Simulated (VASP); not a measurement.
# Zr7Sb8Pd8 (a cell with a defect) in VASP: a series of runs, part 2 of 2

VASP 6.6.1. Earlier steps stand in the parts before.

## Step 3: Single point, PBE

INCAR reads:

```
SYSTEM = Zr7Sb8Pd8
PREC = Accurate
ENCUT = 520
EDIFF = 1E-6
ISMEAR = 1
SIGMA = 0.15
LREAL = Auto
LASPH = .TRUE.
NELM = 100
ALGO = Fast
ISIF = 2
LWAVE = .FALSE.
LCHARG = .TRUE.
GGA = PE
LELF = .TRUE.
LVHAR = .TRUE.
NBANDS = 119
```

KPOINTS reads:

```
regular mesh
0
G
  2 2 2
  0 0 0
```

POSCAR reads:

```
Zr7Sb8Pd8
1.0
    6.8825580000      0.0000000000      0.0000000000
    0.0000000000      8.6643060000      0.0000000000
    0.0000000000      0.0000000000      7.9491830000
Sb Zr Pd
8 7 8
Direct
    0.2394433872      0.1391405151      0.1234979746
    0.2324438094      0.3747182983      0.6255374923
    0.7652157817      0.1368814767      0.3708476708
    0.7144885666      0.3524592737      0.8608581536
    0.2850232428      0.6539899445      0.1256815952
    0.2346806231      0.8603067574      0.6298648553
    0.7683769610      0.6253516439      0.3747728540
    0.7653102233      0.8635073600      0.8770447227
    0.5216224840      0.1119336044      0.6793903223
    0.0220986151      0.1220494752      0.8075551915
    0.4709764887      0.3788102590      0.3164560433
    0.5303923338      0.6226634886      0.6817973621
    0.9784660006      0.8773809466      0.1947247912
   -0.0161992097      0.4582580532      1.0847738692
    0.4794178269      0.8889707958      0.3185121037
    0.6421080651      0.1092206346      0.0605301199
    0.8461550197      0.3771027939      0.5537513729
    0.1516763099      0.1143648435      0.4495796612
    0.3419349318      0.3832961347      0.9435129371
    0.6541034598      0.6244830226      0.0496315156
    0.8485470082      0.8833233729      0.5521946092
    0.1605391484      0.6189247010      0.4379141856
    0.3666555371      0.8960693447      0.9397896614
```

Potentials or basis: VASP PAW PBE potentials, release 64 (Sb, Zr_sv, Pd).

The run is started by

```console
$ cat potpaw_PBE.64/Sb/POTCAR potpaw_PBE.64/Zr_sv/POTCAR potpaw_PBE.64/Pd/POTCAR > POTCAR
$ mpirun -np 1 vasp_std > vasp.out
```

OUTCAR:

```text
SYSTEM = Zr7Sb8Pd8
   PREC = Accurate
   ENCUT = 520
   EDIFF = 1E-6
   ISMEAR = 1
   LREAL = Auto
   LASPH = .TRUE.
   NELM = 100
   ISIF = 2
   GGA = PE

 ion  position               nearest neighbor table
   1  0.239  0.139  0.123-  19 2.65  18 2.67  23 2.71  16 2.83  10 2.93  13 2.95  11 3.03  15 3.14
                            14 3.29
   2  0.232  0.375  0.626-  22 2.64  19 2.64  18 2.71  17 2.72  11 2.96  10 3.00  12 3.00   9 3.05

   3  0.765  0.137  0.371-  17 2.60  16 2.62  21 2.69  18 2.74  15 2.94  11 2.95   9 2.98  13 3.03
[... 5 lines left out ...]
   6  0.235  0.860  0.630-  22 2.64  23 2.64  18 2.69  21 2.74  12 2.92   9 2.97  15 3.00  10 3.05
                             8 3.78
   7  0.768  0.625  0.375-  17 2.63  21 2.70  20 2.70  22 2.75  12 2.94  13 2.98  11 2.99  15 3.06
                            14 3.10
   8  0.765  0.864  0.877-  20 2.60  21 2.65  16 2.72  23 2.80  10 2.91  13 2.92  12 3.06   9 3.15
                             6 3.78
   9  0.522  0.112  0.679-   4 2.86   6 2.97   3 2.98  23 2.99   2 3.05  18 3.13  16 3.14   8 3.15
                            21 3.16  17 3.36  19 3.39  15 3.47  10 3.59  10 3.59  11 3.71
  10  0.022  0.122  0.808-   8 2.91   1 2.93   4 2.94  18 2.98   2 3.00   6 3.05  21 3.13  17 3.23
                            23 3.25  16 3.30  19 3.34   9 3.59   9 3.59  14 3.66  13 3.75
  11  0.471  0.379  0.316-   3 2.95   2 2.96   7 2.99   1 3.03  19 3.10   5 3.10  22 3.13  17 3.20
                            20 3.26  16 3.31  18 3.35  12 3.61   9 3.71  14 3.89
  12  0.530  0.623  0.682-   6 2.92   7 2.94   2 3.00   4 3.02  20 3.05   8 3.06  22 3.20  17 3.21
                            19 3.21  21 3.31  23 3.33  11 3.61  15 3.71
  13  0.978  0.877  0.195-   5 2.92   8 2.92   1 2.95  21 2.98   7 2.98   3 3.03  18 3.12  22 3.21
                            16 3.25  20 3.33  23 3.36  15 3.57  15 3.59  14 3.74  10 3.75
  14  0.984  0.458  0.085-   5 2.70  20 2.70   4 2.73  19 2.79   7 3.10   1 3.29  22 3.36  10 3.66
                            13 3.74  11 3.89
  15  0.479  0.889  0.319-   5 2.88   3 2.94   6 3.00  16 3.02   7 3.06  23 3.11   1 3.14  21 3.15
                            18 3.16  22 3.35  20 3.36   9 3.47  13 3.57  13 3.59  12 3.71
  16  0.642  0.109  0.061-   3 2.62   4 2.68   8 2.72  23 2.82   1 2.83  15 3.02   9 3.14  13 3.25
                            19 3.28  10 3.30  11 3.31
  17  0.846  0.377  0.554-   3 2.60   4 2.61   7 2.63   2 2.72  22 3.15  11 3.20  12 3.21  18 3.21
                            10 3.23   9 3.36
  18  0.152  0.114  0.450-   1 2.67   6 2.69   2 2.71   3 2.74  10 2.98  21 3.00  13 3.12   9 3.13
                            15 3.16  17 3.21  11 3.35
  19  0.342  0.383  0.944-   2 2.64   1 2.65   4 2.66   5 2.78  14 2.79  11 3.10  20 3.11  12 3.21
                            16 3.28  10 3.34   9 3.39
  20  0.654  0.624  0.050-   8 2.60   5 2.62   7 2.70  14 2.70   4 2.82  12 3.05  19 3.11  23 3.20
                            11 3.26  13 3.33  15 3.36
  21  0.849  0.883  0.552-   8 2.65   3 2.69   7 2.70   6 2.74  13 2.98  18 3.00  10 3.13  15 3.15
                             9 3.16  22 3.27  12 3.31
  22  0.161  0.619  0.438-   2 2.64   6 2.64   5 2.64   7 2.75  11 3.13  17 3.15  12 3.20  13 3.21
                            21 3.27  15 3.35  14 3.36
  23  0.367  0.896  0.940-   5 2.63   6 2.64   1 2.71   8 2.80  16 2.82   9 2.99  15 3.11  20 3.20
                            10 3.25  12 3.33  13 3.36

  LATTYP: Found a simple orthorhombic cell.
 ALAT       =     6.8825580000
 B/A-ratio  =     1.1549750834
 C/A-ratio  =     1.2588787483

  Lattice vectors:

 A1 = (  -6.8825580000,   0.0000000000,   0.0000000000)
 A2 = (   0.0000000000,   0.0000000000,   7.9491830000)
 A3 = (   0.0000000000,   8.6643060000,   0.0000000000)

Analysis of symmetry for initial positions (statically):
=====================================================================
 Subroutine PRICEL returns:
 Original cell was already a primitive cell.

 Routine SETGRP: Setting up the symmetry group for a
 simple orthorhombic supercell.

 Subroutine GETGRP returns: Found  1 space group operations
 (whereof  1 operations were pure point group operations)
 out of a pool of  8 trial point group operations.

[... 133 lines left out ...]
   ISPIN  =      1    spin polarized calculation?
   LNONCOLLINEAR =      F non collinear calculations
   LSORBIT =      F    spin-orbit coupling
   LASPH  =      T    aspherical Exc in radial PAW
   ENCUT  =  520.0 eV  38.22 Ry    6.18 a.u.  12.80 16.11 14.78*2*pi/ulx,y,z
   NELM   =    100;   NELMIN=  2; NELMDL= -5     # of ELM steps
   EDIFF  = 0.1E-05   stopping-criterion for ELM
   LREAL  =      T    real-space projection
   EDIFFG = 0.1E-04   stopping-criterion for IOM
   NSW    =      0    number of steps for IOM
   IBRION =     -1    ionic relax: 0-MD 1-quasi-New 2-CG
   NFREE  =      0    steps in history (QN), initial steepest desc. (CG)
   ISIF   =      2    stress and relaxation
   ISYM   =      2    0-nonsym 1-usesym 2-fastsym
   POTIM  = 0.5000    time-step for ionic-motion
   TEBEG  =    0.0;   TEEND  =   0.0 temperature during run
   PSTRESS=    0.0 pullay stress
   NELECT =     204.0000    total number of electrons
   NUPDOWN=      -1.0000    fix difference up-down
   EMIN   =  10.00;   EMAX   =-10.00  energy-range for DOS
   EFERMI =   0.00;   METHOD = LEGACY
   ISMEAR =     1;   SIGMA  =   0.15  broadening in eV -4-tet -1-fermi 0-gaus
   EFERMI_NEDOS =   21; number of points for ismear=-14 and -15
   IALGO  =     68    algorithm
   IMIX   =      4    mixing-type and parameters
     AMIX     =   0.40;   BMIX     =  1.00
     AMIX_MAG =   1.60;   BMIX_MAG =  1.00
  volume/ion in A,a.u.               =      20.61       139.08
  Fermi-wavevector in a.u.,A,eV,Ry     =   1.235993  2.335689 20.785346  1.527680
  Thomas-Fermi vector in A             =   2.370620
   LORBIT       =      0    0 simple, 1 ext, 2 COOP (PROOUT), +10 PAW based schemes
   GGA     = PE    functional components
   LHFCALC =     F    Hartree Fock is set to
   AEXX    =    0.0000 exact exchange contribution
   IVDW    =     0    specifies the selected vdW correction
   LEPSILON=     F    determine dielectric tensor
   LRPA    =     F    only Hartree local field effects (RPA)
 non-spin polarized calculation
 RMM-DIIS sequential band-by-band and
 Methfessel and Paxton  Order N= 1 SIGMA  =   0.15
  energy-cutoff  :      520.00
  volume of cell :      474.03
 maximum number of plane-waves:     12812
 NGX is ok and might be reduce to    54
   NGX = 25   NGY = 33   NGZ = 29

 number of electron     204.0000004 magnetization

 Free energy of the ion-electron system (eV)
  ---------------------------------------------------
  ext. energy  EPLUGINS =         0.00000000
  ---------------------------------------------------
  free energy    TOTEN  =      -148.82331384 eV

  energy without entropy =     -148.82217224  energy(sigma->0) =     -148.82293331

 E-fermi :   9.9541     XC(G=0): -11.3381

 val. band max:        9.9535393361   @ k =   0.0000   0.5000   0.0000
 cond. band min:       9.9694617188   @ k =   0.0000   0.0000   0.0000
 fundamental gap:      0.0159223827
 Fermi energy:         9.9541476071

 k-point     1 :       0.0000    0.0000    0.0000
  band No.  band energies     occupation
      1     -39.8212      2.00000
      2     -39.8166      2.00000
      3     -39.7408      2.00000
      4     -39.5608      2.00000
      5     -39.5367      2.00000
      6     -39.5058      2.00000
[... 925 lines left out ...]
    113      10.9871     -0.00000
    114      11.2174     -0.00000
 [bands above 114 left out]

------------------------ aborting loop because EDIFF is reached ----------------------------------------

  FORCE on cell =-STRESS in cart. coord.  units (eV):
  Direction    XX          YY          ZZ          XY          YZ          ZX
  --------------------------------------------------------------------------------------
  -------------------------------------------------------------------------------------
  Total       13.3726051      4.5426380      6.4230142      4.9062396      0.7952303      3.3936094
  in kB       45.1981278     15.3536826     21.7091744     16.5826212      2.6878024     11.4700755
  external PRESSURE =      27.4203283 kB  Pullay stress =       0.0000000 kB

 VOLUME and BASIS-vectors are now :
 -----------------------------------------------------------------------------
  energy-cutoff  :      520.00
  volume of cell :      474.03
      direct lattice vectors                 reciprocal lattice vectors
     6.882558000  0.000000000  0.000000000     0.145294816  0.000000000  0.000000000
     0.000000000  8.664306000  0.000000000     0.000000000  0.115416053  0.000000000
     0.000000000  0.000000000  7.949183000     0.000000000  0.000000000  0.125799092

 POSITION                                       TOTAL-FORCE (eV/Angst)
 -----------------------------------------------------------------------------------
      1.64798      1.20556      0.98171         0.053855      0.014354     -0.051254
      1.59981      3.24667      4.97251        -0.006425      0.028286     -0.083909
      5.26664      1.18598      2.94794        -0.032791     -0.045082     -0.074280
      4.91751      3.05381      6.84312         0.171355      0.314424     -0.114648
      1.96169      5.66637      0.99907        -0.114423     -0.060383     -0.358377
      1.61520      7.45396      5.00691        -0.015854      0.019532     -0.033881
[... 15 lines left out ...]
      1.10492      5.36255      3.48106         0.093530      0.028830     -0.152811
      2.52353      7.76382      7.47056         0.023842      0.072631     -0.003032
 -----------------------------------------------------------------------------------
    total drift:                               -0.009025      0.001870     -0.010995

  FREE ENERGIE OF THE ION-ELECTRON SYSTEM (eV)
  ---------------------------------------------------
  free  energy   TOTEN  =      -148.8233138414 eV

  energy  without entropy=     -148.8221722406  energy(sigma->0) =     -148.82293331
```

Wall time 17 min (1 thread of AMD EPYC 9R45 (Zen 5), shared host); peak memory 0.62 GiB.

What came out:

```yaml
Free_energy: -148.8233 eV
Pressure: 2.7 GPa
Largest_force: 2.241 eV/Å
Band_gap_on_the_k_mesh: none (metal or under the smearing width)
```

Forces in eV/Å, atoms in the order of the input:
```
Sb   0.054  0.014 -0.051
Sb  -0.006  0.028 -0.084
Sb  -0.033 -0.045 -0.074
Sb   0.171  0.314 -0.115
Sb  -0.114 -0.060 -0.358
Sb  -0.016  0.020 -0.034
Sb   0.000  0.072  0.002
Sb  -0.062  0.141 -0.004
Zr   0.013  0.106 -0.038
Zr   0.035  0.064 -0.034
Zr   0.031  0.059 -0.091
Zr   0.015  0.061 -0.089
Zr  -0.050 -0.045 -0.027
Zr  -0.269 -1.102  1.933
Zr  -0.018 -0.039 -0.111
Pd   0.062  0.216 -0.103
Pd   0.051 -0.066 -0.221
Pd  -0.023 -0.019 -0.046
Pd  -0.039  0.063 -0.129
Pd   0.077  0.093 -0.176
Pd   0.002  0.024  0.005
Pd   0.094  0.029 -0.153
Pd   0.024  0.073 -0.003
```

Levels at points of the mesh, in eV from the Fermi level:
| k point | band 100 | band 101 | band 102 | band 103 | band 104 | band 105 |
| --- | --- | --- | --- | --- | --- | --- |
| (0.00, 0.00, 0.00) | -0.55 | 0.02 | 0.11 | 0.24 | 0.34 | 0.38 |
| (0.50, 0.00, 0.00) | -0.34 | -0.22 | -0.06 | 0.03 | 0.20 | 0.25 |
| (0.00, 0.50, 0.00) | -0.55 | -0.22 | 0.00 | 0.23 | 0.32 | 0.47 |
| (0.50, 0.50, 0.00) | -0.59 | -0.16 | -0.13 | 0.06 | 0.12 | 0.21 |
| (0.00, 0.00, 0.50) | -0.70 | -0.46 | -0.38 | -0.10 | 0.15 | 0.29 |
| (0.50, 0.00, 0.50) | -0.52 | -0.27 | -0.15 | -0.04 | 0.06 | 0.19 |
| (0.00, 0.50, 0.50) | -0.71 | -0.43 | -0.24 | 0.18 | 0.29 | 0.41 |
| (0.50, 0.50, 0.50) | -0.53 | -0.11 | -0.04 | 0.03 | 0.17 | 0.24 |

Caveat: the k mesh is coarse (spacing up to 0.46 Å⁻¹), so the values aren't converged. The run has no spin-orbit coupling, so splittings on Sb are missing.

## Step 4: Single point, PBE

INCAR reads:

```
SYSTEM = Zr7Sb8Pd8
PREC = Accurate ; ENCUT = 520
EDIFF = 1E-6 ; ISMEAR = 1
SIGMA = 0.15 ; LREAL = Auto
LASPH = .True. ; NELM = 100
ALGO = Fast ; ISIF = 2
LWAVE = .False. ; LCHARG = .False.
GGA = PE ; NBANDS = 119
```

KPOINTS reads:

```
Automatic mesh
0
Gamma
  2 2 2
  0 0 0
```

POSCAR reads:

```
Zr7Sb8Pd8
1.0
    6.8825580000      0.0000000000      0.0000000000
    0.0000000000      8.6643060000      0.0000000000
    0.0000000000      0.0000000000      7.9491830000
Sb Zr Pd
8 7 8
Direct
    0.2547438031      0.1256197554      0.1126821461
    0.2423802313      0.3790947596      0.6187579277
    0.7438060093      0.1255986342      0.3798070821
    0.7675720277      0.3875950365      0.8875981343
    0.2289076242      0.6255937867      0.0937375577
    0.2423911284      0.8720834652      0.6187803199
    0.7606063036      0.6256160620      0.3885321297
    0.7675621477      0.8635983078      0.8876282003
    0.5268548409      0.1256017504      0.6978620319
    0.0224461603      0.1255919401      0.8038207197
    0.4676797493      0.3806737666      0.3020855099
    0.5268995917      0.6255959796      0.6972897718
    0.9755269770      0.8773690588      0.2023184018
   -0.0245365168      0.3738377892      1.2023282141
    0.4676852705      0.8705376980      0.3020836229
    0.6497539142      0.1256101758      0.0527120837
    0.8476859912      0.3686836545      0.5625113927
    0.1452968504      0.1255874389      0.4406793755
    0.3686940234      0.3734124810      0.9385356961
    0.6290337110      0.6255881314      0.0705126552
    0.8476992130      0.8825298876      0.5625252306
    0.1648484473      0.6255836301      0.4303005730
    0.3687129117      0.8777999069      0.9385567045
```

The run is started by

```console
$ cat potpaw_PBE.64/Sb/POTCAR potpaw_PBE.64/Zr_sv/POTCAR potpaw_PBE.64/Pd/POTCAR > POTCAR
$ mpirun -np 1 vasp_std > vasp.out
```

Run time: 17 min. Hardware: 1 thread of AMD EPYC 9R45 (Zen 5), shared host; peak memory 0.63 GiB.

Results (log left out):

```
Free energy            : -151.1582 eV
Pressure               : 0.1 GPa
Largest force          : 0.020 eV/Å
Band gap on the k mesh : none (metal or under the smearing width)
```

Forces on the atoms (eV/Å):
```
Sb   0.010 -0.003 -0.006
Sb  -0.012  0.008 -0.013
Sb   0.016  0.000 -0.004
Sb  -0.015 -0.001 -0.003
Sb   0.004 -0.002 -0.010
Sb  -0.011 -0.006 -0.015
Sb   0.013  0.000  0.013
Sb  -0.015 -0.003 -0.007
Zr   0.003  0.000 -0.004
Zr   0.008  0.001  0.018
Zr  -0.006  0.008  0.017
Zr   0.014  0.000  0.000
Zr   0.002  0.009 -0.006
Zr   0.003 -0.008 -0.007
Zr  -0.007 -0.008  0.017
Pd  -0.002  0.001  0.003
Pd   0.001  0.006  0.005
Pd   0.017  0.001  0.003
Pd  -0.009 -0.006 -0.005
Pd   0.004  0.001 -0.001
Pd   0.002 -0.005  0.008
Pd  -0.005  0.003  0.004
Pd  -0.011  0.004 -0.007
```

Stress tensor (GPa, compression positive):
```
-0.07  0.00 -0.54
 0.00 -0.17  0.00
-0.54  0.00  0.52
```

Levels at points of the mesh, in eV from the Fermi level:
```tsv
k point	band 98	band 99	band 100	band 101	band 102	band 103	band 104	band 105	band 106	band 107
(0.00, 0.00, 0.00)	-0.91	-0.78	-0.56	-0.04	0.20	0.22	0.28	0.33	0.35	0.48
(0.50, 0.00, 0.00)	-0.85	-0.79	-0.42	-0.05	-0.02	0.13	0.21	0.27	0.41	0.46
(0.00, 0.50, 0.00)	-1.10	-0.90	-0.69	-0.33	-0.15	0.18	0.50	0.56	0.59	0.77
(0.50, 0.50, 0.00)	-1.02	-0.84	-0.82	-0.25	-0.10	-0.09	0.16	0.17	0.36	0.43
(0.00, 0.00, 0.50)	-1.15	-1.09	-0.76	-0.50	-0.48	-0.23	0.13	0.57	0.75	0.76
(0.50, 0.00, 0.50)	-0.78	-0.64	-0.52	-0.43	-0.22	0.04	0.09	0.24	0.45	0.73
(0.00, 0.50, 0.50)	-1.03	-0.92	-0.76	-0.40	-0.37	-0.32	0.29	0.72	0.73	0.79
(0.50, 0.50, 0.50)	-0.78	-0.69	-0.64	-0.01	0.05	0.09	0.10	0.17	0.42	0.50
```

Caveat: the k mesh is coarse (spacing up to 0.46 Å⁻¹), so the values aren't converged. The run has no spin-orbit coupling, so splittings on Sb are missing.
